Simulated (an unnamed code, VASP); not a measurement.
# LiC in two plane-wave programs, part 2 of 2

Aim: how closely do two programs agree when they are given the same cell, functional and k mesh?  The cell comes out of the VASP series on this material, whose earlier steps may have relaxed, scaled or displaced it; both programs get it as it stands.

VASP 6.6.1 and the unnamed code.

So far: The structure; the unnamed code: relaxation of cell and atoms, HSE06; VASP: relaxation of cell and atoms, HSE06.

## Step 3: VASP: relaxation of cell and atoms, HSE06 (continued)

Level of this step: HSE06; plane waves and PAW (C, Li_sv) (VASP).

Numbers of over 12 decimals in the logs are rounded to 6 here.

From OUTCAR (step 3):

```text
ion  position               nearest neighbor table
   1  0.870  0.000  0.870-   2 1.25   4 2.18   3 2.18
   2  0.130  0.000  0.130-   1 1.25   4 2.18   3 2.18
   3  0.262  0.762  0.500-   1 2.18   2 2.18   4 2.54
   4  0.738  0.238  0.500-   1 2.18   2 2.18   3 2.54

  LATTYP: Found a body centered orthorhombic cell.
 ALAT       =     3.6000962272
 B/A-ratio  =     1.3334828719
 C/A-ratio  =     1.4808434443

 Subroutine GETGRP returns: Found  8 space group operations
 (whereof  8 operations were pure point group operations)

The static configuration has the point symmetry D_2h.

 Found     27 irreducible k-points:

   k-points           NKPTS =     27   k-points in BZ     NKDIM =    125   number of bands    NBANDS=     13

   dimension x,y,z NGX =    36 NGY =   36 NGZ =   36
   dimension x,y,z NGXF=    72 NGYF=   72 NGZF=   72

   ENCUT  =  650.0 eV  47.77 Ry    6.91 a.u.   8.34  8.34  8.34*2*pi/ulx,y,z

   NELECT =      14.0000    total number of electrons

 k-points in reciprocal lattice and weights: Automatic mesh
   0.00000000  0.00000000  0.00000000       0.008
   0.20000000  0.00000000 -0.00000000       0.032
   0.40000000  0.00000000 -0.00000000       0.032
   0.00000000  0.20000000 -0.00000000       0.032
   0.20000000  0.20000000 -0.00000000       0.064
   0.40000000  0.20000000  0.00000000       0.064
  -0.40000000  0.20000000  0.00000000       0.064
  -0.20000000  0.20000000  0.00000000       0.032
   0.00000000  0.40000000 -0.00000000       0.032
[...]
0.40000000 -0.40000000  0.40000000       0.016
  -0.40000000 -0.40000000  0.40000000       0.016

  exchange ACFDT corr.  =         0.00000000  see jH, gK, PRB 81, 115126

 average (electrostatic) potential at core
       1 -48.0884       2 -48.0884       3 -56.6596       4 -56.6596

 E-fermi :  -0.7803

 k-point     1 :       0.0000    0.0000    0.0000
  band No.  band energies     occupation
    ...
      3     -14.5328      2.00000
      4      -3.3710      2.00000
      5      -3.1262      2.00000
      6      -1.1608      2.00000
      7      -1.0508      2.00000
      8       3.6942      0.00000
      9       7.2845      0.00000
     10       8.2717      0.00000
     11      10.4466      0.00000
     12      10.9320      0.00000
    ...

 k-point     2 :       0.2000    0.0000   -0.0000
  band No.  band energies     occupation
    ...
      3     -14.4666      2.00000
      4      -4.4574      2.00000
      5      -2.3076      2.00000
      6      -1.3898      2.00000
      7      -1.2004      2.00000
      8       4.5964      0.00000
      9       7.1765      0.00000
     10       8.5884      0.00000
     11       9.8685      0.00000
     12      11.3155      0.00000
    ...

 k-point     3 :       0.4000    0.0000   -0.0000
  band No.  band energies     occupation
    ...
      3     -14.3535      2.00000
      4      -5.3477      2.00000
      5      -1.8532      2.00000
      6      -1.5793      2.00000
      7      -1.4235      2.00000
      8       5.9036      0.00000
      9       6.9034      0.00000
     10       9.0758      0.00000
     11       9.3367      0.00000
     12      11.7010      0.00000
    ...

  Total        0.0105190      0.0021782      0.0038750     -0.0000000      0.0000000      0.0000000
  in kB        0.3658260      0.0757546      0.1347648     -0.0000000      0.0000000      0.0000000
  external PRESSURE =       0.1921151 kB  Pullay stress =       0.0000000 kB

  energy-cutoff  :      650.00
  volume of cell :       46.07
      direct lattice vectors                 reciprocal lattice vectors
    -1.800048114  2.400333328  2.665589449     0.000000000  0.208304403  0.187575773
     1.800048114 -2.400333328  2.665589449     0.277770353  0.000000000  0.187575773
     1.800048114  2.400333328 -2.665589449     0.277770353  0.208304403  0.000000000

 POSITION                                       TOTAL-FORCE (eV/Angst)
 -----------------------------------------------------------------------------------
      0.00000      4.17686      0.00000        -0.000000     -0.003292      0.000000
      0.00000      0.62380      0.00000        -0.000000      0.003292      0.000000
      1.80005     -0.00000      1.39710         0.000000      0.000000     -0.001835
      0.00000      2.40033      1.26849         0.000000     -0.000000      0.001835
 -----------------------------------------------------------------------------------
    total drift:                               -0.000000      0.000000     -0.000000

  FREE ENERGIE OF THE ION-ELECTRON SYSTEM (eV)
  ---------------------------------------------------
  free  energy   TOTEN  =       -25.2108183459 eV

  energy  without entropy=      -25.2108183459  energy(sigma->0) =      -25.21081835

 reached required accuracy - stopping structural energy minimisation

 total charge
# of ion       s       p       d       tot
------------------------------------------
    1        0.939   1.612   0.000   2.551
    2        0.939   1.612   0.000   2.551
    3        2.021   0.065   0.000   2.086
    4        2.021   0.065   0.000   2.086
--------------------------------------------------
tot          5.920   3.354   0.000   9.274

[... 3 further parts left out ...]
```

CONTCAR:

```
LiC
   1.00000000000000
    -1.8000481135999999    2.4003333279999999    2.6655894485000000
     1.8000481135999999   -2.4003333279999999    2.6655894485000000
     1.8000481135999999    2.4003333279999999   -2.6655894485000000
  C               Li
     2     2
Direct
     0.8700592854999982    0.0000000000000000    0.8700592854999982
     0.1299407145000018    0.0000000000000000    0.1299407145000018
     0.2620629382999979    0.7620629382999979    0.5000000000000000
     0.7379370617000021    0.2379370617000021    0.5000000000000000
```

The run keeps the 8 symmetry operations of its start, so it cannot find a distortion of lower symmetry.

## Step 4: Differences

Known differences besides the PAW data sets themselves: exact exchange at q = 0 is treated differently, which shows on coarse meshes; VASP keeps PBE cores, the unnamed code makes them for the functional; both relaxations stop at a tolerance, which leaves soft axes loose, and VASP keeps its plane-wave basis; the cutoff is 420 eV in the unnamed code and 650 eV in VASP; the unnamed code adds a Pulay correction to the stress that steers its cell, VASP none; VASP takes a coarser grid for exact exchange (PRECFOCK = Fast). Total energies have different zeros and are not compared.

Both answers:

```
                                         quantity  unnamed  VASP  difference
                                      volume (Å³)   46.36  46.07     +0.63 %
edge a after relaxation, in the typed setting (Å)   4.021  4.013     +0.19 %
```

The walks stopped with 0.03 GPa left in the unnamed code and 0.02 GPa in VASP; each walk ends within a tolerance, so the volume difference is uncertain by about these residues over the bulk modulus, most in soft cells.

## Step 5: Outcome

| Quantity | Value |
| --- | --- |
| difference in volume (relaxation of cell and atoms, HSE06) | 0.63 % |

The difference in volume is 0.63 % (relaxation of cell and atoms, HSE06), within the 1.2 % picked in this series as the mark of a large difference, as far as the stopping tolerances let one tell. Differences of this kind measure data sets and numerical settings, not the functional's error against experiment.

[Lines on the potential files, build, host, timing and source positions are cut from VASP's logs without a mark.]

[Logs are printed without paths, hosts, clocks, repeated set-up lines and the standing remarks that a program may print on its own settings, such as how far it seeks lower states.]

[Hosts, paths, dates, database ids (printed as entryN), source tags and the programs' standing remarks are cut or masked in the printed files.]
